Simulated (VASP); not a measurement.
**Core-hole spectrum of Li2O**

Wanted: the near-edge structure of Li2O. The cell has space group R-3m. The start is a cell from a database of measured crystal structures.

Method: LDA; plane waves and PAW (O, O, Li_sv), in the first sound run; inputs show where later runs differ, in VASP 6.6.1.

Report form: the programs' logs are mostly left out.

## Step 1: The structure

It takes space group R-3m (No. 166, trigonal). The conventional cell has a = 3.624 Å, b = 3.624 Å, c = 7.970 Å, α = 90.00°, β = 90.00°, γ = 120.00°. Nearest to O lie 8 Li at 1.99 to 2.20 Å. Nearest to Li lie 4 O at 1.99 to 2.20 Å. Farther neighbours and most contacts between anions are not listed.

## Step 2: Supercell without a hole

The cell without a hole gives, with ICORELEVEL = 1, the Kohn-Sham core levels of the initial state. It is a supercell, which puts a hole 5.7 Å from its nearest image.

INCAR

```
SYSTEM = Li2O
PREC = Accurate
ENCUT = 500
EDIFF = 1E-05
NELM = 100
ISMEAR = 0
SIGMA = 0.05
LREAL = .FALSE.
ALGO = Normal
GGA = CA
NBANDS = 54
LWAVE = .FALSE.
LCHARG = .FALSE.
KPAR = 2
NCORE = 4
ICORELEVEL = 1
```

POSCAR

```
Li2O
1.0
    0.0000000000      2.0923173756      5.3133333334
   -5.4360000000     -1.0461586878     -2.6566666667
    0.0000000000     -6.2769521266      0.0000000000
O O Li
1 5 12
Direct
    0.1666666667      0.3333333333      0.5000000000
    0.3333333333      0.6666666667      0.0000000000
    0.8333333333      0.6666666667      0.5000000000
    0.0000000000      0.0000000000      0.0000000000
    0.5000000000      0.0000000000      0.5000000000
    0.6666666667      0.3333333333      0.0000000000
    0.2916666667      0.3333333333      0.8750000000
    0.4583333333      0.6666666667      0.3750000000
    0.9583333333      0.6666666667      0.8750000000
    0.1250000000      0.0000000000      0.3750000000
    0.6250000000      0.0000000000      0.8750000000
    0.7916666667      0.3333333333      0.3750000000
    0.5416666667      0.3333333333      0.6250000000
    0.7083333333      0.6666666667      0.1250000000
    0.2083333333      0.6666666667      0.6250000000
    0.3750000000      0.0000000000      0.1250000000
    0.8750000000      0.0000000000      0.6250000000
    0.0416666667      0.3333333333      0.1250000000
```

KPOINTS

```
Automatic mesh
0
Gamma
3 3 3
0 0 0
```

PAW data sets: O, O and Li_sv (PBE family, release 64).

On the command line:

```console
mpirun -np 8 vasp_std
```

The job ended after 15 s (8 MPI ranks of AMD EPYC 7R43, shared host; peak memory 1.1 GiB; 1.9 min of CPU time).

The PAW data sets were made with PBE, though LDA sets exist; this is a small mismatch.

This step gave:

| Quantity | Value |
| --- | --- |
| free energy (TOTEN) | -91.7978 eV |
| Fermi energy | 0.4837 eV |
| pressure | -14.83 GPa |

## Step 3: K edge, Wyckoff site O a, full hole

This step: supercell core-hole method, LDA, full hole; plane waves and PAW (O, O, Li_sv) (VASP 6.6.1).

One core electron is taken from the first atom, which POSCAR lists as a species of its own, and NELECT stays that of the neutral valence shell, so the cell is charged against a background. NBANDS covers the range above the edge. The first density still holds the charge taken from the core, which is what the BRMIX lines of the log report.

INCAR

```
SYSTEM = Li2O
PREC = Accurate
ENCUT = 500
EDIFF = 1E-06
NELM = 100
ISMEAR = 0
SIGMA = 0.05
LREAL = .FALSE.
ALGO = Normal
GGA = CA
NBANDS = 144
LWAVE = .FALSE.
LCHARG = .FALSE.
KPAR = 2
ICORELEVEL = 2
CLNT = 1
CLN = 1
CLL = 0
CLZ = 1
CH_LSPEC = .TRUE.
CH_NEDOS = 1500
CH_SIGMA = 0.5
NELECT = 72
```

POSCAR is that of step 2.

KPOINTS is that of step 2.

On the command line:

```console
mpirun -np 8 vasp_std
```

The job ended after 51 s (8 MPI ranks; peak memory 1.4 GiB; 6.6 min of CPU time).

Numbers from this step:

```yaml
free_energy_toten: -235.9351 eV
fermi_energy: 0.8547 eV
```

Smoothed further by a Gaussian, to a width of roughly 1 to 1.2 eV in all; heights scale with one over the cell volume; the energy axis is the program's own, and the fall at its high end is where NBANDS ends. The imaginary dielectric function times 10^5 by photon energy; read off at these points:

| photon energy (eV) | xx | yy | zz |
| --- | --- | --- | --- |
| 513.0 | 4.6e-5 | 0 | 0 |
| 514.0 | 0.0130 | 0.00746 | 0.0145 |
| 515.0 | 0.0759 | 0.0388 | 0.114 |
| 516.0 | 0.0112 | 0.00508 | 0.0226 |
| 517.0 | 2.0e-4 | 2.4e-4 | 2.4e-4 |
| 518.0 | 0.112 | 0.129 | 0.0701 |
| 519.0 | 4.06 | 3.52 | 1.82 |
| 520.0 | 23.0 | 22.7 | 10.7 |
| 520.6 | 32.3 | 34.5 | 19.0 |
| 521.0 | 29.8 | 30.9 | 20.9 |
| 522.0 | 12.1 | 8.61 | 9.28 |
| 523.0 | 10.8 | 11.3 | 5.45 |
| 524.0 | 29.5 | 29.8 | 16.4 |
| 524.8 | 36.7 | 38.5 | 36.0 |
| 525.0 | 36.5 | 38.6 | 43.4 |
| 525.6 | 28.7 | 29.9 | 54.3 |
| 526.0 | 20.3 | 19.7 | 45.2 |
| 527.0 | 5.55 | 5.86 | 13.3 |
| 528.0 | 1.94 | 1.95 | 2.29 |
| 529.0 | 4.30 | 4.43 | 1.70 |
| 530.0 | 5.08 | 5.01 | 6.24 |
| 531.0 | 4.07 | 4.23 | 11.3 |
| 532.0 | 5.13 | 4.76 | 5.77 |
| 533.0 | 3.68 | 4.35 | 5.93 |
| 534.0 | 13.8 | 12.7 | 13.0 |
| 534.5 | 17.0 | 13.0 | 11.5 |
| 535.0 | 14.3 | 12.0 | 9.41 |
| 536.0 | 14.4 | 18.1 | 9.90 |
| 536.8 | 17.1 | 16.3 | 9.56 |
| 537.0 | 16.5 | 14.6 | 8.77 |
| 538.0 | 7.30 | 7.35 | 11.4 |
| 539.0 | 2.32 | 4.05 | 17.9 |
| 540.0 | 3.85 | 4.01 | 14.6 |
| 541.0 | 7.52 | 7.50 | 7.74 |
| 542.0 | 9.18 | 8.38 | 3.90 |
| 543.0 | 9.06 | 9.09 | 3.83 |
| 544.0 | 8.59 | 8.26 | 4.42 |
| 545.0 | 7.73 | 5.83 | 5.13 |
| 546.0 | 5.30 | 7.05 | 5.76 |
| 547.0 | 5.32 | 5.29 | 7.87 |
| 548.0 | 7.59 | 7.93 | 10.5 |
| 549.0 | 9.39 | 10.4 | 9.19 |
| 550.0 | 10.4 | 9.85 | 7.79 |
| 550.5 | 11.1 | 10.1 | 7.54 |
| 551.0 | 10.5 | 9.38 | 8.75 |
| 552.0 | 5.80 | 5.66 | 7.34 |
| 553.0 | 1.52 | 1.21 | 0.849 |
| 554.0 | 0.0907 | 0.0365 | 0.0125 |
| 555.0 | 1.9e-4 | 4.5e-5 | 0 |

The smoothed xx curve reaches a tenth of its top at about 519 eV.

## Step 4: K edge, Wyckoff site O a, no hole

This step: supercell core-hole method, LDA, no hole; plane waves and PAW (O, O, Li_sv) (VASP 6.6.1).

With CLZ = 0 the final states feel no hole, which shows what the hole does. NBANDS covers the range above the edge.

Changes to INCAR since step 3:

```diff
@@ -18,3 +18,3 @@
 CLL = 0
-CLZ = 1
+CLZ = 0
 CH_LSPEC = .TRUE.
@@ -22,2 +22 @@
 CH_SIGMA = 0.5
-NELECT = 72
```

POSCAR is that of step 3.

KPOINTS is that of step 3.

On the command line:

```console
mpirun -np 8 vasp_std
```

Run time: 62 s. Hardware: 8 MPI ranks; peak memory 1.4 GiB; 8.2 min of CPU time.

This step gave:

| Item | Value |
| --- | --- |
| free energy (TOTEN) | -91.7978 eV |
| Fermi energy | 0.4234 eV |
| pressure | -14.80 GPa |

Smoothed further by a Gaussian, to a width of roughly 1 to 1.2 eV in all; heights scale with one over the cell volume; the energy axis is the program's own, and the fall at its high end is where NBANDS ends. The imaginary dielectric function times 10^5 by photon energy; read off at these points:

| photon energy (eV) | xx | yy | zz |
| --- | --- | --- | --- |
| 517.0 | 0 | 7.2e-5 | 0 |
| 518.0 | 0.0701 | 0.0743 | 0.0553 |
| 519.0 | 3.27 | 3.22 | 2.23 |
| 520.0 | 14.2 | 14.4 | 9.62 |
| 521.0 | 29.2 | 29.0 | 18.5 |
| 522.0 | 14.6 | 14.1 | 9.14 |
| 523.0 | 6.70 | 7.30 | 4.31 |
| 524.0 | 18.9 | 18.1 | 6.68 |
| 525.0 | 35.2 | 36.3 | 13.0 |
| 526.0 | 63.4 | 63.1 | 45.5 |
| 526.8 | 35.3 | 35.2 | 75.0 |
| 527.0 | 25.9 | 25.7 | 69.3 |
| 528.0 | 4.82 | 4.51 | 11.6 |
| 529.0 | 7.42 | 8.33 | 3.56 |
| 530.0 | 8.31 | 7.76 | 8.06 |
| 531.0 | 6.40 | 5.91 | 15.2 |
| 532.0 | 6.96 | 7.09 | 10.3 |
| 533.0 | 3.08 | 4.14 | 5.96 |
| 534.0 | 11.9 | 11.0 | 15.2 |
| 535.0 | 13.8 | 12.8 | 12.1 |
| 536.0 | 14.9 | 18.0 | 9.26 |
| 537.0 | 24.5 | 22.1 | 10.4 |
| 537.2 | 24.9 | 21.3 | 9.48 |
| 538.0 | 14.6 | 13.9 | 9.69 |
| 539.0 | 4.15 | 5.46 | 19.4 |
| 540.0 | 3.92 | 4.62 | 22.2 |
| 540.4 | 5.57 | 4.91 | 22.9 |
| 541.0 | 6.97 | 6.89 | 17.6 |
| 542.0 | 9.26 | 8.32 | 6.43 |
| 543.0 | 10.5 | 10.2 | 4.93 |
| 543.3 | 10.8 | 11.2 | 4.65 |
| 544.0 | 9.92 | 11.5 | 4.85 |
| 545.0 | 8.96 | 6.75 | 5.62 |
| 546.0 | 5.96 | 7.89 | 5.73 |
| 547.0 | 5.49 | 5.59 | 7.90 |
| 548.0 | 7.93 | 6.81 | 10.8 |
| 549.0 | 8.73 | 10.8 | 10.6 |
| 550.0 | 9.51 | 9.03 | 10.1 |
| 550.8 | 12.6 | 9.14 | 9.64 |
| 551.0 | 12.4 | 9.48 | 9.77 |
| 552.0 | 7.50 | 6.85 | 8.27 |
| 553.0 | 1.58 | 1.08 | 0.952 |
| 554.0 | 0.0584 | 0.0227 | 0.0107 |
| 555.0 | 8.5e-5 | 0 | 0 |

The smoothed xx curve reaches a tenth of its top at about 519 eV.

## Step 5: Summary

This step: supercell core-hole method, LDA; plane waves and PAW (VASP 6.6.1).

Derived from the runs above.

Core-hole runs:

| site | hole | cost (core minutes) |
| --- | --- | --- |
| O a | full hole | 6.8 |
| O a | no hole | 8.27 |

## Step 6: What came out

```
K edge of O a, full hole : xx reaches a tenth of its top at 518.96 eV on the program's axis; share within the next 5 eV of the next 20 eV: 35 %
K edge of O a, no hole   : xx reaches a tenth of its top at 519.36 eV on the program's axis; share within the next 5 eV of the next 20 eV: 25 %
```

In words: The O K edge, for light polarised along x, reaches a tenth of its top at 518.96 eV on the program's axis. That mark passes over any weaker pre-edge, and only dipole transitions enter. In the charged run (full hole) weight just under or at the onset may be a state bound to the hole or the highest filled band counted as a final state; this wasn't checked, so onset and share of that run are in doubt. Share of the first 20 eV of absorption that lies within 5 eV of the onset: 25 % with no hole and 35 % with full hole. The hole draws weight to the edge. One site of the element was run (Wyckoff letter a). With 18 atoms and a 3×3×3 mesh the peak shapes still carry the imprint of the mesh, and the holes are close enough to feel one another. The fall at the high end is where NBANDS ends. The other core electrons stay frozen, so neither the program's energy axis nor the change of TOTEN is an excitation energy; spectra are aligned at the onset when set beside measurement. The given cell is kept, although it stands at -14.8 GPa at LDA and ENCUT = 500 eV, which holds the mismatch of the given cell with this functional and any basis-set error. The atoms weren't relaxed and carry forces of up to 0.15 eV/Å at LDA in the cell without a hole, so the numbers belong to the given coordinates, and a relaxation would change them. Not tabulated here, as repeats of values shown or as unfit to read for their mesh, reference level or band range: gaps (K edge, supercell without a hole); pressures of a box with vacuum or a charge (K edge).

[Lines on the potential files, build, host, timing and source positions are cut from VASP's logs without a mark.]

[Logs are printed without paths, hosts, clocks, repeated set-up lines and the standing remarks that a program may print on its own settings, such as how far it seeks lower states.]

[Hosts, paths, dates, database ids (printed as entryN), source tags and the programs' standing remarks are cut or masked in the printed files.]
